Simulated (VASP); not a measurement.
# AlMo (an interface model) in VASP: further runs, part 2 of 2

VASP 6.6.1. Earlier steps stand in the parts before.

### Step 3. Single point, PBEsol

This run uses another cell than the first one, of 15.75 Å³/atom, 1.010 times its volume.

Contents of INCAR:

```
SYSTEM = AlMo
PREC = Accurate
ENCUT = 520
EDIFF = 1E-7
ISMEAR = 0
SIGMA = 0.1
LREAL = .FALSE.
LASPH = .TRUE.
NELM = 100
ALGO = Fast
ISIF = 2
LWAVE = .FALSE.
LCHARG = .FALSE.
GGA = PS
NBANDS = 54
```

Contents of KPOINTS:

```
Automatic mesh
0
G
  12 12 2
  0 0 0
```

Contents of POSCAR:

```
AlMo
1.0
    2.8007049267      0.0000000000      0.0000000000
    0.0000000000      2.8007049267      0.0000000000
   14.0630350100     14.0630350100     20.0740163311
Mo Al
5 5
Direct
    0.3749316461      0.3749316461      0.0249078207
    0.3795615490      0.3795615490      0.1235625898
    0.3841914519      0.3841914519      0.2222173589
    0.3888213547      0.3888213547      0.3208721280
    0.3934512576      0.3934512576      0.4195268971
    0.3934512576      0.3934512576      0.5195268971
    0.3888213547      0.3888213547      0.6208721280
    0.3841914519      0.3841914519      0.7222173589
    0.3795615490      0.3795615490      0.8235625898
    0.3749316461      0.3749316461      0.9249078207
```

Potentials or basis: VASP PAW PBE potentials, release 64 (Mo_sv, Al).

The run is started by

```bash
$ cat potpaw_PBE.64/Mo_sv/POTCAR potpaw_PBE.64/Al/POTCAR > POTCAR
$ mpirun -np 1 vasp_std > vasp.out
```

OUTCAR:

```text
SYSTEM = AlMo
   PREC = Accurate
   ENCUT = 520
   EDIFF = 1E-7
   ISMEAR = 0
   LREAL = .FALSE.
   LASPH = .TRUE.
   NELM = 100
   ISIF = 2
   GGA = PS

 ion  position               nearest neighbor table
   1  0.375  0.375  0.025-   2 2.80   2 2.80   2 2.80   2 2.80  10 2.81  10 2.82  10 2.82  10 2.83

   2  0.380  0.380  0.124-   3 2.80   1 2.80   3 2.80   3 2.80   1 2.80   1 2.80   3 2.80   1 2.80

   3  0.384  0.384  0.222-   2 2.80   4 2.80   2 2.80   2 2.80   4 2.80   4 2.80   4 2.80   2 2.80
[... 11 lines left out ...]
   9  0.380  0.380  0.824-   8 2.83  10 2.83   8 2.84  10 2.84  10 2.84   8 2.84  10 2.85   8 2.85

  10  0.375  0.375  0.925-   1 2.81   1 2.82   1 2.82   1 2.83   9 2.83   9 2.84   9 2.84   9 2.85

  LATTYP: Found a base centered monoclinic cell.
 ALAT       =     3.9607948915
 B/A-ratio  =     1.0000000000
 C/A-ratio  =     5.0682232485
 COS(beta)  =    -0.0041924665

  Lattice vectors:

 A1 = (  -2.8007049267,   0.0000000000,   0.0000000000)
 A2 = (   0.0000000000,  -2.8007049267,   0.0000000000)
 A3 = (   0.0595103765,   0.0595103765,  20.0740163311)

Analysis of symmetry for initial positions (statically):
=====================================================================
 Subroutine PRICEL returns:
 Original cell was already a primitive cell.

 Routine SETGRP: Setting up the symmetry group for a
 base centered monoclinic supercell.

 Subroutine GETGRP returns: Found  4 space group operations
 (whereof  2 operations were pure point group operations)
 out of a pool of  4 trial point group operations.

The static configuration has the point symmetry C_1h.
 The point group associated with its full space group is C_2h.

Analysis of symmetry for dynamics (positions and initial velocities):
=====================================================================
 Subroutine PRICEL returns:
 Original cell was already a primitive cell.

 Routine SETGRP: Setting up the symmetry group for a
 base centered monoclinic supercell.

 Subroutine GETGRP returns: Found  4 space group operations
 (whereof  2 operations were pure point group operations)
 out of a pool of  4 trial point group operations.

The dynamic configuration has the point symmetry C_1h.
 The point group associated with its full space group is C_2h.

 Subroutine INISYM returns: Found  4 space group operations
 (whereof  2 operations are pure point group operations),
 and found     1 'primitive' translations

----------------------------------------------------------------------------------------

                                     Primitive cell

  volume of cell :     157.4595

  direct lattice vectors                    reciprocal lattice vectors
     2.800704927  0.000000000  0.000000000     0.357052966  0.000000000 -0.250136708
     0.000000000  2.800704927  0.000000000     0.000000000  0.357052966 -0.250136708
    14.063035010 14.063035010 20.074016331     0.000000000  0.000000000  0.049815641

  length of vectors
     2.800704927  2.800704927 28.257813770     0.435953200  0.435953200  0.049815641

  position of ions in fractional coordinates (direct lattice)
     0.374931646  0.374931646  0.024907821
     0.379561549  0.379561549  0.123562590
[... 75 lines left out ...]
   k-points           NKPTS =     86   k-points in BZ     NKDIM =     86   number of bands    NBANDS=     54
   number of dos      NEDOS =    301   number of ions     NIONS =     10
   total plane-waves  NPLWV = 120960
   dimension x,y,z NGX =    24 NGY =   24 NGZ =  210
   dimension x,y,z NGXF=    48 NGYF=   48 NGZF=  420
   ions per type =               5   5
   NGX,Y,Z   is equivalent  to a cutoff of  14.25, 14.25, 12.35 a.u.
   NGXF,Y,Z  is equivalent  to a cutoff of  28.49, 28.49, 24.71 a.u.
 SYSTEM =  AlMo
   PREC   = accura    normal or accurate (medium, high low for compatibility)
   ISTART =      0    job   : 0-new  1-cont  2-samecut
   ICHARG =      2    charge: 1-file 2-atom 10-const
   ISPIN  =      1    spin polarized calculation?
   LNONCOLLINEAR =      F non collinear calculations
   LSORBIT =      F    spin-orbit coupling
   LASPH  =      T    aspherical Exc in radial PAW
   ENCUT  =  520.0 eV  38.22 Ry    6.18 a.u.   5.21  5.21 52.54*2*pi/ulx,y,z
   NELM   =    100;   NELMIN=  2; NELMDL= -5     # of ELM steps
   EDIFF  = 0.1E-06   stopping-criterion for ELM
   LREAL  =      F    real-space projection
   EDIFFG = 0.1E-05   stopping-criterion for IOM
   NSW    =      0    number of steps for IOM
   IBRION =     -1    ionic relax: 0-MD 1-quasi-New 2-CG
   NFREE  =      0    steps in history (QN), initial steepest desc. (CG)
   ISIF   =      2    stress and relaxation
   ISYM   =      2    0-nonsym 1-usesym 2-fastsym
   POTIM  = 0.5000    time-step for ionic-motion
   TEBEG  =    0.0;   TEEND  =   0.0 temperature during run
   PSTRESS=    0.0 pullay stress
   NELECT =      85.0000    total number of electrons
   NUPDOWN=      -1.0000    fix difference up-down
   EMIN   =  10.00;   EMAX   =-10.00  energy-range for DOS
   EFERMI =   0.00;   METHOD = LEGACY
   ISMEAR =     0;   SIGMA  =   0.10  broadening in eV -4-tet -1-fermi 0-gaus
   EFERMI_NEDOS =   21; number of points for ismear=-14 and -15
   IALGO  =     68    algorithm
   IMIX   =      4    mixing-type and parameters
     AMIX     =   0.40;   BMIX     =  1.00
     AMIX_MAG =   1.60;   BMIX_MAG =  1.00
  volume/ion in A,a.u.               =      15.75       106.26
  Fermi-wavevector in a.u.,A,eV,Ry     =   1.332984  2.518974 24.175448  1.776845
  Thomas-Fermi vector in A             =   2.461877
   LORBIT       =      0    0 simple, 1 ext, 2 COOP (PROOUT), +10 PAW based schemes
   GGA     = PS    functional components
   LHFCALC =     F    Hartree Fock is set to
   AEXX    =    0.0000 exact exchange contribution
   IVDW    =     0    specifies the selected vdW correction
   LEPSILON=     F    determine dielectric tensor
   LRPA    =     F    only Hartree local field effects (RPA)
 non-spin polarized calculation
 RMM-DIIS sequential band-by-band and
 Gauss-broadening in eV      SIGMA  =   0.10
  energy-cutoff  :      520.00
  volume of cell :      157.46
 maximum number of plane-waves:      4290
 NGX is ok and might be reduce to    24
   NGX = 11   NGY = 11   NGZ =105

 number of electron      85.0000001 magnetization

 Free energy of the ion-electron system (eV)
  ---------------------------------------------------
  ext. energy  EPLUGINS =         0.00000000
  ---------------------------------------------------
  free energy    TOTEN  =       -77.68500813 eV

  energy without entropy =      -77.64476239  energy(sigma->0) =      -77.66488526

 E-fermi :  10.1409     XC(G=0): -11.9459

 val. band max:       10.1395700089   @ k =   0.0833   0.0833   0.5000
 cond. band min:      10.1481047501   @ k =   0.1667   0.1667   0.0000
 fundamental gap:      0.0085347412
 Fermi energy:        10.1408597061

 k-point     1 :       0.0000    0.0000    0.0000
  band No.  band energies     occupation
      1     -50.5049      2.00000
      2     -50.4974      2.00000
      3     -50.3393      2.00000
      4     -50.2439      2.00000
      5     -50.1146      2.00000
      6     -25.0429      2.00000
[... 1357 lines left out ...]
     53      13.7693      0.00000
     54      13.8621      0.00000

 [... further k-points ...]

------------------------ aborting loop because EDIFF is reached ----------------------------------------

  FORCE on cell =-STRESS in cart. coord.  units (eV):
  Direction    XX          YY          ZZ          XY          YZ          ZX
  --------------------------------------------------------------------------------------
  -------------------------------------------------------------------------------------
  Total       -0.5292835     -0.5292835     -2.0218220      0.0290818     -0.1471506     -0.1471506
  in kB       -5.3855483     -5.3855483    -20.5723786      0.2959124     -1.4972823     -1.4972822
  external PRESSURE =     -10.4478251 kB  Pullay stress =       0.0000000 kB

 VOLUME and BASIS-vectors are now :
 -----------------------------------------------------------------------------
  energy-cutoff  :      520.00
  volume of cell :      157.46
      direct lattice vectors                 reciprocal lattice vectors
     2.800704927  0.000000000  0.000000000     0.357052966  0.000000000 -0.250136708
     0.000000000  2.800704927  0.000000000     0.000000000  0.357052966 -0.250136708
    14.063035010 14.063035010 20.074016331     0.000000000  0.000000000  0.049815641

 POSITION                                       TOTAL-FORCE (eV/Angst)
 -----------------------------------------------------------------------------------
      1.40035      1.40035      0.50000        -0.010844     -0.010844     -0.716583
      2.80070      2.80070      2.48040         0.002604      0.002604      0.544358
      4.20106      4.20106      4.46079        -0.000000     -0.000000      0.000000
      5.60141      5.60141      6.44119        -0.002604     -0.002604     -0.544358
      7.00176      7.00176      8.42159         0.010844      0.010844      0.716583
      8.40807      8.40807     10.42899        -0.003313     -0.003313     -0.538929
      9.82032      9.82032     12.46340         0.005010      0.005010      0.120611
     11.23257     11.23257     14.49780         0.000000      0.000000      0.000000
     12.64483     12.64483     16.53221        -0.005010     -0.005010     -0.120611
     14.05708     14.05708     18.56661         0.003313      0.003313      0.538929
 -----------------------------------------------------------------------------------
    total drift:                                0.000002      0.000002     -0.000007

  FREE ENERGIE OF THE ION-ELECTRON SYSTEM (eV)
  ---------------------------------------------------
  free  energy   TOTEN  =       -77.6850081301 eV

  energy  without entropy=      -77.6447623912  energy(sigma->0) =      -77.66488526
```

Wall time 19 min (1 thread of AMD EPYC 9R45 (Zen 5), shared host); peak memory 0.66 GiB.

Results:

```
Free energy            : -77.6850 eV
Pressure               : -1.0 GPa
Largest force          : 0.717 eV/Å
Band gap on the k mesh : none (metal or under the smearing width)
```

Forces on the atoms (eV/Å):
```
Mo  -0.011 -0.011 -0.717
Mo   0.003  0.003  0.544
Mo   0.000  0.000  0.000
Mo  -0.003 -0.003 -0.544
Mo   0.011  0.011  0.717
Al  -0.003 -0.003 -0.539
Al   0.005  0.005  0.121
Al   0.000  0.000  0.000
Al  -0.005 -0.005 -0.121
Al   0.003  0.003  0.539
```

Stress tensor (GPa, compression positive):
```
-0.54  0.03 -0.15
 0.03 -0.54 -0.15
-0.15 -0.15 -2.06
```

Caveat: the PAW data sets were made with another functional, which shifts forces and pressure a little.
